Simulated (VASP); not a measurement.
# Zn3Ag4: relaxation of the atoms with LDA

The system is Zn3Ag4, a slab with vacuum.

```
Ag Zn
1.0
     2.87226    0.00000    0.00000
     1.43571    2.48769    0.00000
     0.00000    0.00000   28.25265
Ag Zn
4 3
Direct
  0.33770 0.33770 0.26546
  0.34354 0.34354 0.42182
  0.34938 0.34938 0.57818
  0.35521 0.35521 0.73454
  0.67398 0.67398 0.34364
  0.67981 0.67981 0.50000
  0.68565 0.68565 0.65636
```

```yaml
Program: VASP 6.6.1
Task: relaxation of the atoms
Functional: LDA
Potentials_or_basis: VASP PAW LDA potentials, release 64 (Ag, Zn)
Cutoff: 520 eV
k_mesh: 8 × 8 × 1
Occupations: fermi-dirac, width 0.05 eV
Spin: no spin polarisation
Dipole_correction: yes
Atoms_held_fixed_from_0: "[0, 4, 1]"
Further_INCAR_settings: ALGO = Normal; EDIFF = 1e-06; IBRION = 2; EDIFFG = -0.02; NSW = 40
```

```json
{
 "Energy gained by relaxing": "14.7 meV/atom",
 "Ionic steps": "18",
 "Band gap on the k mesh": "none (metal or under the smearing width)"
}
```

The path:
```
step  energy change (eV)  largest force (eV/Å)  pressure (GPa)
   1              0.0000                0.3809           -4.02
   2             -0.0067                0.3843           -3.95
   3             -0.0209                0.3963           -3.75
   4             -0.0141                0.7168           -3.23
   5             -0.0246                0.4049           -3.61
   6             -0.0322                0.4092           -3.53
   7             -0.0490                0.4222           -3.27
   8             -0.0455                0.6338           -2.60
   9             -0.0544                0.4311           -3.03
  10             -0.0650                0.4311           -2.89
  11             -0.0799                0.4337           -2.47
  12             -0.0890                0.4335           -2.36
  13             -0.1025                0.4328           -1.95
  14             -0.1025                0.4324           -1.92
  15             -0.1025                0.4325           -1.93
  16             -0.1028                0.4328           -1.97
  17             -0.1029                0.4329           -1.97
  18             -0.1030                0.4332           -2.01
```

Final structure:
```
CELL_PARAMETERS angstrom
2.87226 0.00000 0.00000
1.43571 2.48769 0.00000
0.00000 0.00000 28.25265
ATOMIC_POSITIONS crystal
Ag 0.33770 0.33770 0.26546
Ag 0.34354 0.34354 0.42182
Ag 0.34991 0.34991 0.57016
Ag 0.35078 0.35078 0.71693
Zn 0.67397 0.67398 0.34364
Zn 0.68042 0.68042 0.49581
Zn 0.68416 0.68416 0.64408
```

Levels at points of the mesh, in eV from the Fermi level:
```tsv
k point	band 37	band 38	band 39	band 40	band 41	band 42	band 43	band 44
(0.00, 0.00, 0.00)	-3.93	-3.93	-3.76	-3.75	-2.96	-1.11	-0.53	3.58
(0.50, 0.00, 0.00)	-1.77	-1.50	-0.97	-0.67	-0.53	-0.03	2.28	3.33
(0.50, 0.50, 0.00)	-1.77	-1.50	-0.97	-0.67	-0.52	-0.03	2.29	3.32
```

It took 37 min on 1 thread of AMD EPYC 9R45 (Zen 5) (shared host), peak memory 0.36 GiB.
